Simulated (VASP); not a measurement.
# Zr7Cd3 in VASP: work function with PBE

Aim: the work function of Zr7Cd3 with PBE.

Program: VASP 6.6.1. These are calculated values, not measurements. Logs are shortened: lines on timing, memory, paths and dates and some standing lists are left out, and cuts for length are marked.

### Step 1. The cell of the first run

The cell holds a slab with vacuum, 10 atoms: a = 4.455 Å, b = 4.455 Å, c = 23.910 Å, α = 90.00°, β = 90.00°, γ = 90.00°.

### Step 2. Work function, PBE (the (1 0 0) slab of Zr3Cd, cut from the database cell, not relaxed)

INCAR

```
PREC = Accurate ; ENCUT = 520
EDIFF = 1E-6 ; ISMEAR = 0
SIGMA = 0.05 ; LREAL = False
LASPH = True ; NELM = 60
ALGO = Fast ; ISIF = 2
LWAVE = False ; LCHARG = True
LDIPOL = True ; IDIPOL = 3
DIPOL = 0.5 0.5 0.500 ; GGA = PE
LELF = True ; LVHAR = True
LVACPOTAV = True
```

KPOINTS

```
regular mesh
0
Gamma
  6 6 1
```

POSCAR

```
Zr7Cd3
1.0
    4.4551734700      0.0000000000      0.0000000000
    0.0000000000      4.4551734700      0.0000000000
    0.0000000000      0.0000000000     23.9103469400
Zr Cd
7 3
Direct
    0.5000000000      0.5000000000      0.3136717346
    0.0000000000      0.5000000000      0.4068358673
    0.5000000000      0.0000000000      0.4068358673
    0.5000000000      0.5000000000      0.5000000000
    0.0000000000      0.5000000000      0.5931641327
    0.5000000000      0.0000000000      0.5931641327
    0.5000000000      0.5000000000      0.6863282654
    0.0000000000      0.0000000000      0.3136717346
    0.0000000000      0.0000000000      0.5000000000
    0.0000000000      0.0000000000      0.6863282654
```

Potentials or basis: VASP PAW PBE potentials, release 64 (Zr_sv, Cd).

Run with:

```sh
> cat potpaw_PBE.64/Zr_sv/POTCAR potpaw_PBE.64/Cd/POTCAR > POTCAR
> mpirun -np 1 vasp_std > vasp.out
```

OUTCAR:

```text
PREC = Accurate
   ENCUT = 520
   EDIFF = 1E-6
   ISMEAR = 0
   LREAL = False
   LASPH = True
   NELM = 60
   ISIF = 2
   GGA = PE

 ion  position               nearest neighbor table
   1  0.500  0.500  0.314-   8 3.15   8 3.15   8 3.15   8 3.15   3 3.15   2 3.15   2 3.15   3 3.15

   2  0.000  0.500  0.407-   3 3.15   3 3.15   3 3.15   3 3.15   9 3.15   9 3.15   4 3.15   4 3.15
                             1 3.15   8 3.15   8 3.15   1 3.15
   3  0.500  0.000  0.407-   2 3.15   2 3.15   2 3.15   2 3.15   4 3.15   9 3.15   9 3.15   4 3.15
                             1 3.15   8 3.15   8 3.15   1 3.15
   4  0.500  0.500  0.500-   9 3.15   9 3.15   9 3.15   9 3.15   2 3.15   3 3.15   6 3.15   3 3.15
                             2 3.15   5 3.15   5 3.15   6 3.15
   5  0.000  0.500  0.593-   6 3.15   6 3.15   6 3.15   6 3.15   9 3.15   4 3.15   9 3.15   4 3.15
                             7 3.15  10 3.15   7 3.15  10 3.15
   6  0.500  0.000  0.593-   5 3.15   5 3.15   5 3.15   5 3.15   4 3.15   9 3.15   9 3.15   4 3.15
                             7 3.15  10 3.15  10 3.15   7 3.15
   7  0.500  0.500  0.686-  10 3.15  10 3.15  10 3.15  10 3.15   6 3.15   5 3.15   5 3.15   6 3.15

   8  0.000  0.000  0.314-   1 3.15   1 3.15   1 3.15   1 3.15   2 3.15   3 3.15   3 3.15   2 3.15

   9  0.000  0.000  0.500-   4 3.15   4 3.15   4 3.15   4 3.15   6 3.15   2 3.15   3 3.15   5 3.15
                             3 3.15   2 3.15   6 3.15   5 3.15
  10  0.000  0.000  0.686-   7 3.15   7 3.15   7 3.15   7 3.15   6 3.15   6 3.15   5 3.15   5 3.15

  LATTYP: Found a simple tetragonal cell.
 ALAT       =     4.4551734700
 C/A-ratio  =     5.3668722668

  Lattice vectors:

 A1 = (   4.4551734700,   0.0000000000,   0.0000000000)
 A2 = (   0.0000000000,   4.4551734700,   0.0000000000)
 A3 = (   0.0000000000,   0.0000000000,  23.9103469400)

Analysis of symmetry for initial positions (statically):
=====================================================================
 Subroutine PRICEL returns:
 Original cell was already a primitive cell.

 Routine SETGRP: Setting up the symmetry group for a
 simple tetragonal supercell.

 Subroutine GETGRP returns: Found 16 space group operations
 (whereof 16 operations were pure point group operations)
 out of a pool of 16 trial point group operations.

The static configuration has the point symmetry D_4h.

Analysis of symmetry for dynamics (positions and initial velocities):
=====================================================================
 Subroutine PRICEL returns:
 Original cell was already a primitive cell.

 Routine SETGRP: Setting up the symmetry group for a
 simple tetragonal supercell.

 Subroutine GETGRP returns: Found 16 space group operations
 (whereof 16 operations were pure point group operations)
 out of a pool of 16 trial point group operations.

The dynamic configuration has the point symmetry D_4h.

 Subroutine INISYM returns: Found 16 space group operations
 (whereof 16 operations are pure point group operations),
 and found     1 'primitive' translations

----------------------------------------------------------------------------------------

                                     Primitive cell

  volume of cell :     474.5862

  direct lattice vectors                    reciprocal lattice vectors
     4.455173470  0.000000000  0.000000000     0.224458151  0.000000000  0.000000000
     0.000000000  4.455173470  0.000000000     0.000000000  0.224458151  0.000000000
     0.000000000  0.000000000 23.910346940     0.000000000  0.000000000  0.041822898

  length of vectors
     4.455173470  4.455173470 23.910346940     0.224458151  0.224458151  0.041822898

  position of ions in fractional coordinates (direct lattice)
     0.500000000  0.500000000  0.313671735
     0.000000000  0.500000000  0.406835867
     0.500000000  0.000000000  0.406835867
     0.500000000  0.500000000  0.500000000
     0.000000000  0.500000000  0.593164133
     0.500000000  0.000000000  0.593164133
     0.500000000  0.500000000  0.686328265
     0.000000000  0.000000000  0.313671735
     0.000000000  0.000000000  0.500000000
     0.000000000  0.000000000  0.686328265

  ion indices of the primitive-cell ions
   primitive index   ion index
                 1           1
                 2           2
                 3           3
                 4           4
                 5           5
                 6           6
                 7           7
                 8           8
                 9           9
                10          10

----------------------------------------------------------------------------------------

 KPOINTS: regular mesh

Automatic generation of k-mesh.
 Grid dimensions read from file:
 generate k-points for:    6    6    1

 Generating k-lattice:

  Cartesian coordinates                     Fractional coordinates (reciprocal lattice)
     0.037409692  0.000000000  0.000000000     0.166666667  0.000000000  0.000000000
     0.000000000  0.037409692  0.000000000     0.000000000  0.166666667  0.000000000
     0.000000000  0.000000000  0.041822898     0.000000000  0.000000000  1.000000000

  Length of vectors
     0.037409692  0.037409692  0.041822898

  Shift w.r.t. Gamma in fractional coordinates (k-lattice)
     0.000000000  0.000000000  0.000000000

 Subroutine IBZKPT returns following result:
 ===========================================

 Found     10 irreducible k-points:

 Following reciprocal coordinates:
            Coordinates               Weight
  0.000000  0.000000  0.000000      1.000000
  0.166667  0.000000  0.000000      4.000000
  0.333333  0.000000  0.000000      4.000000
  0.500000  0.000000  0.000000      2.000000
  0.166667  0.166667  0.000000      4.000000
  0.333333  0.166667  0.000000      8.000000
  0.500000  0.166667  0.000000      4.000000
  0.333333  0.333333  0.000000      4.000000
  0.500000  0.333333  0.000000      4.000000
  0.500000  0.500000  0.000000      1.000000
   k-points           NKPTS =     10   k-points in BZ     NKDIM =     10   number of bands    NBANDS=     72
   number of dos      NEDOS =    301   number of ions     NIONS =     10
   total plane-waves  NPLWV = 233280
   dimension x,y,z NGX =    36 NGY =   36 NGZ =  180
   dimension x,y,z NGXF=    72 NGYF=   72 NGZF=  360
   ions per type =               7   3
   NGX,Y,Z   is equivalent  to a cutoff of  13.43, 13.43, 12.52 a.u.
   NGXF,Y,Z  is equivalent  to a cutoff of  26.87, 26.87, 25.03 a.u.
 SYSTEM =  unknown system
   PREC   = accura    normal or accurate (medium, high low for compatibility)
   ISTART =      0    job   : 0-new  1-cont  2-samecut
   ICHARG =      2    charge: 1-file 2-atom 10-const
   ISPIN  =      1    spin polarized calculation?
   LNONCOLLINEAR =      F non collinear calculations
   LSORBIT =      F    spin-orbit coupling
   LASPH  =      T    aspherical Exc in radial PAW
   ENCUT  =  520.0 eV  38.22 Ry    6.18 a.u.   8.28  8.28 44.46*2*pi/ulx,y,z
   NELM   =     60;   NELMIN=  2; NELMDL= -5     # of ELM steps
   EDIFF  = 0.1E-05   stopping-criterion for ELM
   LREAL  =      F    real-space projection
   EDIFFG = 0.1E-04   stopping-criterion for IOM
   NSW    =      0    number of steps for IOM
   IBRION =     -1    ionic relax: 0-MD 1-quasi-New 2-CG
   NFREE  =      0    steps in history (QN), initial steepest desc. (CG)
   ISIF   =      2    stress and relaxation
   ISYM   =      2    0-nonsym 1-usesym 2-fastsym
   POTIM  = 0.5000    time-step for ionic-motion
   TEBEG  =    0.0;   TEEND  =   0.0 temperature during run
   PSTRESS=    0.0 pullay stress
   NELECT =     120.0000    total number of electrons
   NUPDOWN=      -1.0000    fix difference up-down
   EMIN   =  10.00;   EMAX   =-10.00  energy-range for DOS
   EFERMI =   0.00;   METHOD = LEGACY
   ISMEAR =     0;   SIGMA  =   0.05  broadening in eV -4-tet -1-fermi 0-gaus
   EFERMI_NEDOS =   21; number of points for ismear=-14 and -15
   IALGO  =     68    algorithm
   IMIX   =      4    mixing-type and parameters
     AMIX     =   0.40;   BMIX     =  1.00
     AMIX_MAG =   1.60;   BMIX_MAG =  1.00
  volume/ion in A,a.u.               =      47.46       320.27
  Fermi-wavevector in a.u.,A,eV,Ry     =   1.035214  1.956271 14.580933  1.071668
  Thomas-Fermi vector in A             =   2.169547
   LORBIT       =      0    0 simple, 1 ext, 2 COOP (PROOUT), +10 PAW based schemes
   GGA     = PE    functional components
   LHFCALC =     F    Hartree Fock is set to
   AEXX    =    0.0000 exact exchange contribution
   IVDW    =     0    specifies the selected vdW correction
   LEPSILON=     F    determine dielectric tensor
   LRPA    =     F    only Hartree local field effects (RPA)
 non-spin polarized calculation
 RMM-DIIS sequential band-by-band and
 Gauss-broadening in eV      SIGMA  =   0.05
  energy-cutoff  :      520.00
  volume of cell :      474.59
 maximum number of plane-waves:     12869
 NGX is ok and might be reduce to    36
   NGX = 17   NGY = 17   NGZ = 89

 number of electron     120.0000024 magnetization

 dipolmoment           0.000000      0.000000     -0.000000 electrons x Angstroem

 Free energy of the ion-electron system (eV)
  ---------------------------------------------------
  ext. energy  EPLUGINS =         0.00000000
  ---------------------------------------------------
  free energy    TOTEN  =       -59.45220872 eV

  energy without entropy =      -59.43745658  energy(sigma->0) =      -59.44483265

 E-fermi :   1.5750     XC(G=0):  -6.0241

 val. band max:        1.5378541033   @ k =   0.3333   0.0000   0.0000
 cond. band min:       1.5812830369   @ k =   0.3333   0.3333   0.0000
 fundamental gap:      0.0434289336
 Fermi energy:         1.5750242615

 k-point     1 :       0.0000    0.0000    0.0000
  band No.  band energies     occupation
      1     -47.6439      2.00000
      2     -47.6439      2.00000
      3     -47.1167      2.00000
      4     -47.0062      2.00000
      5     -46.9768      2.00000
      6     -46.8945      2.00000
[... 64 lines left out ...]
     71       4.0028      0.00000
     72       4.0378      0.00000
[... 673 lines left out ...]
     71       3.1116      0.00000
     72       3.8217      0.00000

------------------------ aborting loop because EDIFF is reached ----------------------------------------

  FORCE on cell =-STRESS in cart. coord.  units (eV):
  Direction    XX          YY          ZZ          XY          YZ          ZX
  --------------------------------------------------------------------------------------
  -------------------------------------------------------------------------------------
  Total       -2.8849612     -2.8849612     -2.8950009      0.0000000      0.0000000      0.0000000
  in kB       -9.7394725     -9.7394725     -9.7733663      0.0000000      0.0000000      0.0000000
  external PRESSURE =      -9.7507705 kB  Pullay stress =       0.0000000 kB

 VOLUME and BASIS-vectors are now :
 -----------------------------------------------------------------------------
  energy-cutoff  :      520.00
  volume of cell :      474.59
      direct lattice vectors                 reciprocal lattice vectors
     4.455173470  0.000000000  0.000000000     0.224458151  0.000000000  0.000000000
     0.000000000  4.455173470  0.000000000     0.000000000  0.224458151  0.000000000
     0.000000000  0.000000000 23.910346940     0.000000000  0.000000000  0.041822898

 POSITION                                       TOTAL-FORCE (eV/Angst)
 -----------------------------------------------------------------------------------
      2.22759      2.22759      7.50000         0.000000      0.000000      0.690018
      0.00000      2.22759      9.72759        -0.000000     -0.000000     -0.422305
      2.22759      0.00000      9.72759        -0.000000     -0.000000     -0.422305
      2.22759      2.22759     11.95517        -0.000000     -0.000000     -0.000000
      0.00000      2.22759     14.18276        -0.000000     -0.000000      0.422305
      2.22759      0.00000     14.18276        -0.000000     -0.000000      0.422305
      2.22759      2.22759     16.41035        -0.000000     -0.000000     -0.690018
      0.00000      0.00000      7.50000         0.000000     -0.000000      0.054167
      0.00000      0.00000     11.95517        -0.000000     -0.000000     -0.000000
      0.00000      0.00000     16.41035        -0.000000     -0.000000     -0.054167
 -----------------------------------------------------------------------------------
    total drift:                                0.000000      0.000000      0.000000

  FREE ENERGIE OF THE ION-ELECTRON SYSTEM (eV)
  ---------------------------------------------------
  free  energy   TOTEN  =       -59.4522087194 eV

  energy  without entropy=      -59.4374565794  energy(sigma->0) =      -59.44483265

 vacuum level on the upper side and lower side of the slab         5.110         5.110
```

It took 11 min on 1 thread of Intel Xeon 6975P-C (Granite Rapids), shared host; peak memory 0.63 GiB.

What came out:

| Property | Result |
| --- | --- |
| Free energy | -59.4522 eV |
| Largest force | 0.690 eV/Å |
| Band gap on the k mesh | none (metal or under the smearing width) |
| Work function of the upper face | 3.54 eV |
| Work function of the lower face | 3.54 eV |

Forces in eV/Å, atoms in the order of the input:
```
Zr   0.000  0.000  0.690
Zr   0.000  0.000 -0.422
Zr   0.000  0.000 -0.422
Zr   0.000  0.000  0.000
Zr   0.000  0.000  0.422
Zr   0.000  0.000  0.422
Zr   0.000  0.000 -0.690
Cd   0.000  0.000  0.054
Cd   0.000  0.000  0.000
Cd   0.000  0.000 -0.054
```

Levels at points of the mesh, in eV from the Fermi level:
| k point | band 55 | band 56 | band 57 | band 58 | band 59 | band 60 | band 61 | band 62 | band 63 | band 64 |
| --- | --- | --- | --- | --- | --- | --- | --- | --- | --- | --- |
| (0.00, 0.00, 0.00) | -0.97 | -0.97 | -0.91 | -0.19 | 0.32 | 0.47 | 0.51 | 0.85 | 0.85 | 1.02 |
| (0.50, 0.00, 0.00) | -0.69 | -0.62 | -0.61 | -0.52 | -0.20 | -0.18 | -0.14 | -0.06 | 0.19 | 0.28 |
| (0.50, 0.50, 0.00) | -0.29 | -0.29 | -0.06 | -0.06 | 0.17 | 0.17 | 0.54 | 0.73 | 0.73 | 0.77 |
